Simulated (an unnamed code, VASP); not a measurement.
# Ti3O (P-31c): VASP beside the unnamed code

Aim: how closely do two programs agree when they are given the same cell, functional and k mesh? The cell is taken from a series of runs on this material, whose earlier steps may have relaxed, scaled, displaced or heated it; both programs get it as it stands.

Main program and level: unnamed code; plane waves, with VASP 6.6.1 beside it; PBE.

### 1. The starting structure

Symmetry: P-31c, No. 163, trigonal system. The conventional cell has a = 5.137 Å, b = 5.137 Å, c = 9.483 Å, α = 90.00°, β = 90.00°, γ = 120.00°. Ti has 2 O at 2.11 to 2.12 Å nearest. Nearest to O lie 6 Ti at 2.11 Å. Nearest to O lie 6 Ti at 2.12 Å. Farther neighbours and most contacts between anions are not listed.

As a file:

```xyz
16
Lattice="5.1373 0.0000 0.0000 -2.5687 4.4491 0.0000 0.0000 0.0000 9.4829" Properties=species:S:1:pos:R:3 pbc="T T T"
Ti    3.4373    0.0261    3.6317
Ti    0.8726    1.4593    3.6317
Ti    0.8686    4.4230    8.3731
Ti   -1.6960    2.9898    8.3731
Ti    0.8275    1.4854    8.3731
Ti   -0.8275    1.4854    5.8512
Ti   -0.8686    4.4230    5.8512
Ti    1.6960    2.9898    5.8512
Ti    3.3961    2.9637    3.6317
Ti    1.7412    2.9637    1.1098
Ti    4.2647    1.4593    1.1098
Ti    1.7001    0.0261    1.1098
O     0.0000    2.9660    7.1122
O     2.5687    1.4830    2.3707
O     0.0000    0.0000    7.1122
O     0.0000    0.0000    2.3707
```

### 2. VASP: relaxation of cell and atoms, PBE

The relaxed volume is the usual yardstick between codes: in a stiff, nearly cubic crystal its relative difference is about their pressure difference at one cell divided by the bulk modulus.

Lines of VASP's logs that name or quote its potential files are left out.

INCAR reads:

```
SYSTEM = Ti3O
PREC = Accurate
ENCUT = 600
EDIFF = 1E-07
NELM = 120
ISMEAR = -1
SIGMA = 0.05
LREAL = .FALSE.
ALGO = Normal
GGA = PE
NBANDS = 104
LASPH = .TRUE.
LORBIT = 11
LWAVE = .FALSE.
LCHARG = .FALSE.
ISIF = 3
IBRION = 2
NSW = 80
EDIFFG = -0.005
GGA_COMPAT = .FALSE.
NELMIN = 4
KPAR = 4
```

POSCAR reads:

```
Ti3O
1.0
    5.1373380000      0.0000000000      0.0000000000
   -2.5686690000      4.4490650000      0.0000000000
    0.0000000000      0.0000000000      9.4828920000
Ti O
12 4
Direct
    0.6720037263      0.0058608310      0.3829690879
    0.3338571047      0.3279964985      0.3829690879
    0.6661430452      0.9941394687      0.8829690879
    0.0058607561      0.6720038012      0.8829690879
    0.3279964236      0.3338571796      0.8829690879
    0.0058607561      0.3338571796      0.6170309121
    0.3279964236      0.9941394687      0.6170309121
    0.6661430452      0.6720038012      0.6170309121
    0.9941393938      0.6661431200      0.3829690879
    0.6720037263      0.6661431200      0.1170309121
    0.9941393938      0.3279964985      0.1170309121
    0.3338571047      0.0058608310      0.1170309121
    0.3333334083      0.6666668165      0.7500000000
    0.6666667416      0.3333334832      0.2500000000
    0.0000000750      0.0000001498      0.7500000000
    0.0000000750      0.0000001498      0.2500000000
```

KPOINTS reads:

```
Automatic mesh
0
Gamma
9 9 4
0 0 0
```

The projector-augmented-wave data sets are Ti_sv and O (PBE family, release 64).

The run is started by

```bash
$ mpirun -np 4 vasp_std
```

Numbers of over 12 decimals in the logs are rounded to 6 here.

What it wrote:

```text
[banner, memory and clock lines left out]
running    4 mpi-ranks, on    1 nodes
 distrk:  each k-point on    1 cores,    4 groups
 distr:  one band on    1 cores,    1 groups

 POSCAR found type information on POSCAR TiO
 POSCAR found :  2 types and      16 ions
 LDA part: xc-table for (Slater+PW92), standard interpolation
 POSCAR, INCAR and KPOINTS ok, starting setup
 FFT: planning ... GRIDC
 FFT: planning ... GRID_SOFT
 FFT: planning ... GRID
 WAVECAR not read
 entering main loop
       N       E                     dE             d eps       ncg     rms          rms(c)
DAV:   1     0.287731962624E+04    0.28773E+04   -0.87289E+04  9024   0.225E+03
DAV:   2     0.363980805833E+03   -0.25133E+04   -0.24457E+04  8944   0.698E+02
DAV:   3    -0.864711434605E+02   -0.45045E+03   -0.43440E+03 12368   0.249E+02
DAV:   4    -0.151831572490E+03   -0.65360E+02   -0.64475E+02 13104   0.844E+01
DAV:   5    -0.157946695316E+03   -0.61151E+01   -0.60975E+01 14120   0.226E+01    0.382E+01
DAV:   6    -0.136217930152E+03    0.21729E+02   -0.11960E+02 12064   0.511E+01    0.115E+01
DAV:   7    -0.136204253879E+03    0.13676E-01   -0.15430E+01 12168   0.118E+01    0.670E+00
DAV:   8    -0.136279094582E+03   -0.74841E-01   -0.10147E+00 12296   0.384E+00    0.322E+00
DAV:   9    -0.136328189761E+03   -0.49095E-01   -0.38339E-01 12656   0.241E+00    0.130E+00
DAV:  10    -0.136324087322E+03    0.41024E-02   -0.19932E-01 14208   0.160E+00    0.191E-01
DAV:  11    -0.136324335664E+03   -0.24834E-03   -0.86570E-03 12528   0.470E-01    0.105E-01
DAV:  12    -0.136324259916E+03    0.75748E-04   -0.98425E-04 13264   0.132E-01    0.417E-02
DAV:  13    -0.136324253164E+03    0.67522E-05   -0.13430E-04 12544   0.569E-02    0.115E-02
DAV:  14    -0.136324251339E+03    0.18247E-05   -0.19181E-05 12536   0.218E-02    0.482E-03
DAV:  15    -0.136324252860E+03   -0.15203E-05   -0.37546E-06 11840   0.831E-03    0.407E-03
DAV:  16    -0.136324253302E+03   -0.44248E-06   -0.10169E-06  9984   0.432E-03    0.241E-03
DAV:  17    -0.136324253735E+03   -0.43268E-06   -0.20597E-07  6872   0.222E-03    0.861E-04
DAV:  18    -0.136324253875E+03   -0.14006E-06   -0.18072E-07  6720   0.161E-03    0.378E-04
DAV:  19    -0.136324253992E+03   -0.11720E-06   -0.35440E-08  5800   0.912E-04    0.240E-04
DAV:  20    -0.136324254012E+03   -0.19700E-07   -0.11434E-08  5672   0.576E-04
   1 F= -.13632425E+03 E0= -.13628893E+03  d E =-.136324E+03
[...]
2 F= -.13632608E+03 E0= -.13628932E+03  d E =-.182795E-02
[...]
3 F= -.13633542E+03 E0= -.13629934E+03  d E =-.111685E-01
[...]
4 F= -.13633542E+03 E0= -.13629935E+03  d E =-.111670E-01
[...]
5 F= -.13633638E+03 E0= -.13630001E+03  d E =-.957541E-03
[...]
6 F= -.13633650E+03 E0= -.13630000E+03  d E =-.108027E-02
[...]
7 F= -.13633651E+03 E0= -.13629997E+03  d E =-.108631E-02
 curvature:  -0.71 expect dE=-0.445E-04 dE for cont linesearch -0.131E-08
 trial: gam= 0.04874 g(F)=  0.152E-04 g(S)=  0.472E-04 ort = 0.170E-05 (trialstep = 0.999E+00)
 search vector abs. value=  0.663E-04
 bond charge predicted
       N       E                     dE             d eps       ncg     rms          rms(c)
DAV:   1    -0.136336446060E+03    0.61173E-04   -0.11153E-02  9208   0.826E-01    0.925E-02
DAV:   2    -0.136336565108E+03   -0.11905E-03   -0.27821E-03  9528   0.249E-01    0.608E-02
DAV:   3    -0.136336512578E+03    0.52530E-04   -0.33079E-04 13352   0.886E-02    0.150E-02
DAV:   4    -0.136336511682E+03    0.89608E-06   -0.44670E-05 12656   0.333E-02    0.696E-03
DAV:   5    -0.136336511151E+03    0.53111E-06   -0.40605E-06 13968   0.772E-03    0.395E-03
DAV:   6    -0.136336510789E+03    0.36250E-06   -0.73137E-07 10064   0.309E-03    0.229E-03
DAV:   7    -0.136336510295E+03    0.49376E-06   -0.38929E-07  8256   0.273E-03    0.530E-04
DAV:   8    -0.136336510279E+03    0.15560E-07   -0.79333E-08  5552   0.142E-03
   8 F= -.13633651E+03 E0= -.13629998E+03  d E =-.295669E-05
 trial-energy change:   -0.000003  1 .order   -0.000029   -0.000062    0.000005
 step:   0.9303(harm=  0.9303)  dis= 0.00022  next Energy=  -136.336536 (dE=-0.291E-04)
 reached required accuracy - stopping structural energy minimisation
```

Parts of OUTCAR (step 2):

```text
ion  position               nearest neighbor table
   1  0.672  0.006  0.383-  14 2.11  16 2.12   8 2.80   6 2.80   7 2.82
   2  0.334  0.328  0.383-  14 2.11  16 2.12   7 2.80   6 2.80   8 2.82
   3  0.666  0.994  0.883-  13 2.11  15 2.12  11 2.80  10 2.80  12 2.82
   4  0.006  0.672  0.883-  13 2.11  15 2.12  12 2.80  10 2.80  11 2.82
   5  0.328  0.334  0.883-  13 2.11  15 2.12  12 2.80  11 2.80  10 2.82
   6  0.006  0.334  0.617-  13 2.11  15 2.12   1 2.80   2 2.80   9 2.82
   7  0.328  0.994  0.617-  13 2.11  15 2.12   2 2.80   9 2.80   1 2.82
   8  0.666  0.672  0.617-  13 2.11  15 2.12   1 2.80   9 2.80   2 2.82
   9  0.994  0.666  0.383-  14 2.11  16 2.12   7 2.80   8 2.80   6 2.82
  10  0.672  0.666  0.117-  14 2.11  16 2.12   3 2.80   4 2.80   5 2.82
  11  0.994  0.328  0.117-  14 2.11  16 2.12   3 2.80   5 2.80   4 2.82
  12  0.334  0.006  0.117-  14 2.11  16 2.12   4 2.80   5 2.80   3 2.82
  13  0.333  0.667  0.750-   5 2.11   6 2.11   3 2.11   7 2.11   4 2.11   8 2.11
  14  0.667  0.333  0.250-  10 2.11   9 2.11  12 2.11   1 2.11   2 2.11  11 2.11
  15  0.000  0.000  0.750-   5 2.12   6 2.12   4 2.12   8 2.12   7 2.12   3 2.12
  16  0.000  0.000  0.250-   9 2.12  10 2.12   2 2.12  11 2.12  12 2.12   1 2.12

  LATTYP: Found a hexagonal cell.
 ALAT       =     5.1373380000
 C/A-ratio  =     1.8458765999

 Subroutine GETGRP returns: Found 12 space group operations
 (whereof  6 operations were pure point group operations)

The static configuration has the point symmetry S_6 .
 The point group associated with its full space group is D_3d.

 Found     43 irreducible k-points:

   k-points           NKPTS =     43   k-points in BZ     NKDIM =     43   number of bands    NBANDS=    104

   dimension x,y,z NGX =    42 NGY =   42 NGZ =   80
   dimension x,y,z NGXF=    84 NGYF=   84 NGZF=  160

   ENCUT  =  600.0 eV  44.10 Ry    6.64 a.u.  10.26 10.26 18.94*2*pi/ulx,y,z

   NELECT =     168.0000    total number of electrons

 k-points in reciprocal lattice and weights: Automatic mesh
   0.00000000  0.00000000  0.00000000       0.003
   0.11111111 -0.00000000  0.00000000       0.019
   0.22222222 -0.00000000  0.00000000       0.019
   0.33333333 -0.00000000  0.00000000       0.019
   0.44444444 -0.00000000  0.00000000       0.019
   0.11111111  0.11111111  0.00000000       0.019
   0.22222222  0.11111111  0.00000000       0.037
   0.33333333  0.11111111  0.00000000       0.037
   0.44444444  0.11111111  0.00000000       0.019
[...]
0.33333333  0.22222222  0.50000000       0.037
   0.33333333  0.33333333  0.50000000       0.006

 average (electrostatic) potential at core
       1 -71.9234       2 -71.9234       3 -71.9234       4 -71.9234       5 -71.9234
       6 -71.9234       7 -71.9234       8 -71.9234       9 -71.9234      10 -71.9234
      11 -71.9234      12 -71.9234      13 -68.8644      14 -68.8644      15 -68.8316
      16 -68.8316

 E-fermi :   9.0420

 k-point     1 :       0.0000    0.0000    0.0000
  band No.  band energies     occupation
    ...
     82       8.5868      1.99978
     83       8.9164      1.85008
     84       8.9164      1.85008
     85       9.0886      0.56551
     86       9.0886      0.56551
     87       9.4400      0.00070
     88       9.4400      0.00070
     89       9.7073      0.00000
     90       9.7652      0.00000
     91       9.8861      0.00000
    ...

 k-point     2 :       0.1111   -0.0000    0.0000
  band No.  band energies     occupation
    ...
     81       8.5157      1.99995
     82       8.6839      1.99845
     83       8.8085      1.98143
     84       8.9865      1.50416
     85       9.0893      0.55950
     86       9.1429      0.23460
     87       9.2916      0.01351
     88       9.5075      0.00018
     89       9.8021      0.00000
     90       9.8170      0.00000
    ...

 k-point     3 :       0.2222   -0.0000    0.0000
  band No.  band energies     occupation
    ...
     81       8.5526      1.99989
     82       8.5615      1.99987
     83       8.7565      1.99341
     84       8.9914      1.46732
     85       9.0922      0.53630
     86       9.2144      0.06170
     87       9.3234      0.00717
     88       9.6810      0.00001
     89       9.7569      0.00000
     90       9.8405      0.00000
    ...

  Total       -0.0215366     -0.0215366     -0.0219682      0.0000000      0.0000000      0.0000000
  in kB       -0.1576647     -0.1576647     -0.1608244      0.0000000      0.0000000      0.0000000
  external PRESSURE =      -0.1587179 kB  Pullay stress =       0.0000000 kB

  energy-cutoff  :      600.00
  volume of cell :      218.85
      direct lattice vectors                 reciprocal lattice vectors
     5.156216023  0.000000000  0.000000000     0.193940672  0.111971705  0.000000000
    -2.578108012  4.465413845 -0.000000000    -0.000000000  0.223943409 -0.000000000
    -0.000000000  0.000000000  9.505166725    -0.000000000  0.000000000  0.105205940

 POSITION                                       TOTAL-FORCE (eV/Angst)
 -----------------------------------------------------------------------------------
      3.44935      0.02473      3.63529         0.000276     -0.000016      0.000088
      0.87485      1.46583      3.63529        -0.000152     -0.000231      0.000088
      0.87124      4.44069      8.38787         0.000276      0.000016      0.000088
     -1.70326      2.99959      8.38787        -0.000152      0.000231      0.000088
      0.83202      1.49055      8.38787        -0.000124     -0.000247      0.000088
     -0.83202      1.49055      5.86988         0.000124     -0.000247     -0.000088
     -0.87124      4.44069      5.86988        -0.000276      0.000016     -0.000088
      1.70326      2.99959      5.86988         0.000152      0.000231     -0.000088
      3.41013      2.97486      3.63529        -0.000124      0.000247      0.000088
      1.74609      2.97486      1.11729         0.000124      0.000247     -0.000088
      4.28137      1.46583      1.11729         0.000152     -0.000231     -0.000088
      1.70687      0.02473      1.11729        -0.000276     -0.000016     -0.000088
      0.00000      2.97694      7.12888        -0.000000     -0.000000     -0.000000
      2.57811      1.48847      2.37629        -0.000000      0.000000     -0.000000
      0.00000      0.00000      7.12888         0.000000      0.000000     -0.000000
      0.00000      0.00000      2.37629        -0.000000     -0.000000     -0.000000
 -----------------------------------------------------------------------------------
    total drift:                                0.000014     -0.010050     -0.000158

  FREE ENERGIE OF THE ION-ELECTRON SYSTEM (eV)
  ---------------------------------------------------
  free  energy   TOTEN  =      -136.3365102792 eV

  energy  without entropy=     -136.2634415245  energy(sigma->0) =     -136.29997590

 reached required accuracy - stopping structural energy minimisation

 total charge
# of ion       s       p       d       tot
------------------------------------------
    1        2.212   6.152   1.897  10.261
    2        2.212   6.152   1.897  10.261
    3        2.212   6.152   1.897  10.261
    4        2.212   6.152   1.897  10.261
    5        2.212   6.152   1.897  10.261
    6        2.212   6.152   1.897  10.261
    7        2.212   6.152   1.897  10.261
    8        2.212   6.152   1.897  10.261
    9        2.212   6.152   1.897  10.261
   10        2.212   6.152   1.897  10.261
   11        2.212   6.152   1.897  10.261
   12        2.212   6.152   1.897  10.261
   13        1.557   3.501   0.000   5.058
   14        1.557   3.501   0.000   5.058
   15        1.557   3.499   0.000   5.056
   16        1.557   3.499   0.000   5.056
--------------------------------------------------
tot         32.770  87.826  22.759 143.355

[... 3 further parts left out ...]
```

This run has no spin polarisation, so a moment on Ti, if there is one, isn't seen.

[end of part 1 of 2]

[Lines on the potential files, build, host, timing and source positions are cut from VASP's logs without a mark.]

[Logs are printed without paths, hosts, clocks, repeated set-up lines and the standing remarks that a program may print on its own settings, such as how far it seeks lower states.]

[Hosts, paths, dates, database ids (printed as entryN), source tags and the programs' standing remarks are cut or masked in the printed files.]

[VASP runs that did not converge can be left out without a line of their own.]
